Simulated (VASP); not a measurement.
# Al₂O₃: molecular dynamics at constant energy

Al₂O₃, Cmc2_1 (no. 36), 10 atoms in the cell. PBE, molecular dynamics; PAW potentials Al, O (PBE set).

Ensemble: NVE; Starting temperature (K): 1600.

## Input

INCAR:
```
SYSTEM = Al2O3
ALGO = Normal ; EDIFF = 1E-6
ENCUT = 400 ; GGA = PE
IBRION = 0 ; ISIF = 2
ISMEAR = 0 ; ISYM = 0
KPAR = 2 ; LASPH = .TRUE.
LCHARG = .FALSE. ; LREAL = Auto
LWAVE = .FALSE. ; MDALGO = 2
NELM = 60 ; NELMIN = 4
NSW = 60 ; POTIM = 1.0
PREC = Normal ; RANDOM_SEED = 12894 0 0
SIGMA = 0.05 ; SMASS = -3
TEBEG = 1600
```

KPOINTS:
```
k-points
0
Monkhorst-Pack
  2 2 2
```

POSCAR:
```
Al2O3
1.0
    4.8355584300     -2.7521685300      0.0000000000
    4.8355584300      2.7521685300      0.0000000000
    0.0000000000      0.0000000000      4.9245329300
Al O
4 6
Direct
    0.0076710200      0.3286367800      0.9317722300
    0.6713632200      0.9923289800      0.9317722300
    0.3286367800      0.0076710200      0.4317722300
    0.9923289800      0.6713632200      0.4317722300
    0.2191017900      0.7808982100      0.4891512000
    0.1010628700      0.3411639900      0.5875221700
    0.6588360100      0.8989371300      0.5875221700
    0.3411639900      0.1010628700      0.0875221700
    0.8989371300      0.6588360100      0.0875221700
    0.7808982100      0.2191017900      0.9891512000
```

Commands:
```
cat potpaw_PBE.64/Al/POTCAR potpaw_PBE.64/O/POTCAR > POTCAR
mpirun -np 2 vasp_std > vasp.out
```

## Result

- Rise of the mean potential energy above the start (meV/atom): 87.6
- Mean temperature (K): 849
- Standard error of the mean temperature (K): 139.7
- Electronic steps per ionic step after the first: 4.8

Course of the run:

| Time (fs) | Temperature (K) | Potential energy less the first (meV/atom) |
|---|---|---|
| 1 | 1600 | 0.0 |
| 6 | 1162 | 51.2 |
| 10 | 650 | 111.1 |
| 15 | 599 | 116.7 |
| 19 | 714 | 103.2 |
| 24 | 699 | 105.1 |
| 28 | 589 | 117.9 |
| 33 | 479 | 130.8 |
| 37 | 492 | 129.2 |
| 42 | 602 | 116.5 |
| 46 | 835 | 89.3 |
| 51 | 1256 | 40.2 |
| 55 | 1370 | 26.8 |
| 60 | 1153 | 52.1 |

The mean temperature lies below the starting 1600 K, since the atoms start on their sites and part of their kinetic energy turns into potential energy.

REPORT:
```
MDALGO =   2
               SCALING =       0
                 CNEXP =     9.000   14.000
           RANDOM_SEED =             12894                0                0

   original number of atomic DOF:         27
   number of independent constraints:      0
   number of active DOF:                  27

========================================
         MD step No.       1
========================================

  Atomic velocities initialized by STEP_tb

  >Energies
                    E_tot             E_pot             E_kin               EPS                ES
   e_b>   -0.72606727E+02   -0.74467801E+02    0.18610740E+01    0.00000000E+00    0.00000000E+00

  >Temperature
               T_sim     T_inst
   tmprt>   1600.000   1599.758

  >Thermostat:
           s(n+1) sdot(n+1)      s(n)   sdot(n)        Qs
   s_b>   0.00000   0.00000   0.00000   0.00000  -3.00000

           RANDOM_SEED =             12894               60                0

[... steps left out ...]

========================================
         MD step No.      60
========================================

  >Energies
                    E_tot             E_pot             E_kin               EPS                ES
   e_b>   -0.72605028E+02   -0.73946464E+02    0.13414360E+01    0.00000000E+00    0.00000000E+00

  >Temperature
               T_sim     T_inst
   tmprt>   1600.000   1153.083

  >Thermostat:
           s(n+1) sdot(n+1)      s(n)   sdot(n)        Qs
   s_b>   0.00000   0.00000   0.00000   0.00000  -3.00000

           RANDOM_SEED =             12894               60                0
```

OSZICAR:
```
N       E                     dE             d eps       ncg     rms          rms(c)
DAV:   1     0.255283854659E+03    0.25528E+03   -0.21308E+04   240   0.118E+03
DAV:   2    -0.658057243310E+02   -0.32109E+03   -0.31429E+03   304   0.292E+02
DAV:   3    -0.856545064753E+02   -0.19849E+02   -0.19768E+02   288   0.831E+01
DAV:   4    -0.859152843132E+02   -0.26078E+00   -0.26040E+00   282   0.104E+01
DAV:   5    -0.859201992403E+02   -0.49149E-02   -0.49134E-02   276   0.140E+00    0.201E+01
DAV:   6    -0.744752611611E+02    0.11445E+02   -0.50845E+01   270   0.382E+01    0.724E+00
DAV:   7    -0.744563748339E+02    0.18886E-01   -0.95185E-01   288   0.555E+00    0.384E+00
DAV:   8    -0.744541065407E+02    0.22683E-02   -0.12594E-01   282   0.292E+00    0.711E-01
DAV:   9    -0.744651538466E+02   -0.11047E-01   -0.26926E-02   304   0.114E+00    0.336E-01
DAV:  10    -0.744668458637E+02   -0.16920E-02   -0.16753E-03   288   0.264E-01    0.225E-01
DAV:  11    -0.744677934776E+02   -0.94761E-03   -0.15869E-03   304   0.284E-01    0.423E-02
DAV:  12    -0.744677944645E+02   -0.98682E-06   -0.23469E-04   304   0.106E-01    0.128E-02
[... left out ...]
     59 T=  1221. E= -.72605146E+02 F= -.74025795E+02 E0= -.74025795E+02  EK= 0.14206E+01 SP= 0.00E+00 SK= 0.00E+00
[... last step whole ...]
       N       E                     dE             d eps       ncg     rms          rms(c)
DAV:   1    -0.739462963943E+02    0.79498E-01   -0.42238E-04   368   0.296E+00    0.213E-02
DAV:   2    -0.739464696708E+02   -0.17328E-03   -0.17842E-03   240   0.318E-01    0.165E-02
DAV:   3    -0.739464661983E+02    0.34725E-05   -0.92726E-06   288   0.226E-02    0.123E-02
DAV:   4    -0.739464643238E+02    0.18745E-05   -0.42281E-06   270   0.159E-02    0.708E-03
DAV:   5    -0.739464641566E+02    0.16722E-06   -0.61196E-07   120   0.509E-03
     60 T=  1153. E= -.72605028E+02 F= -.73946464E+02 E0= -.73946464E+02  EK= 0.13414E+01 SP= 0.00E+00 SK= 0.00E+00
```

Limits: 60 fs of 10 atoms are too short for converged averages; the cell is only 4.8 Å across, so each atom moves in step with near copies of itself.

VASP 6.6.1 took 130 s on 2 cores (AMD EPYC 7R13 (Zen 3)), a shared host.
